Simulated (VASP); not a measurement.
Write the native input for VASP 6.6.1 that does the following.

| Item | Value |
| --- | --- |
| Task | single point |
| Functional | PBE |
| Potentials or basis | VASP PAW PBE potentials, release 64 (Si) |
| Cutoff | 520 eV |
| k mesh | 16 × 16 × 14 |
| Occupations | fermi-dirac, width 0.1 eV |
| Spin | no spin polarisation |
| Dipole correction | no |
| Further INCAR settings | ALGO = Normal; EDIFF = 1e-06; NBANDS = 8 |

The structure of Si lies in POSCAR:

```
Si
1.0
    2.5270000000      0.0126350000      0.0000000000
   -1.2525577500      2.1821325000      0.0000000000
    0.0000000000      0.0000000000      2.3730000000
Si
1
Direct
    0.0000000000      0.0000000000      0.0000000000
```

These files were run (other wordings do the same):

INCAR

```
PREC = Accurate
ENCUT = 520
EDIFF = 1E-6
ISMEAR = -1
SIGMA = 0.1
LREAL = F
LASPH = T
NELM = 100
ALGO = Normal
ISIF = 2
LWAVE = F
LCHARG = F
GGA = PE
NBANDS = 8
```

KPOINTS

```
Automatic mesh
0
Gamma
  16 16 14
```

Potentials or basis: VASP PAW PBE potentials, release 64 (Si).

Launch:

```bash
$ cat potpaw_PBE.64/Si/POTCAR > POTCAR
$ mpirun -np 1 vasp_std > vasp.out
```

It gave:

| Item | Value |
| --- | --- |
| Pressure | 20.7 GPa |
| Band gap on the k mesh | zero (band 2 reaches 18.80 eV, above the bottom of band 3 at 6.67 eV) |

It took 67 s on 1 thread of Intel(R) Xeon(R) Platinum 8259CL CPU @ 2.50GHz (Skylake/Cascade Lake) (shared host), peak memory 0.19 GiB.
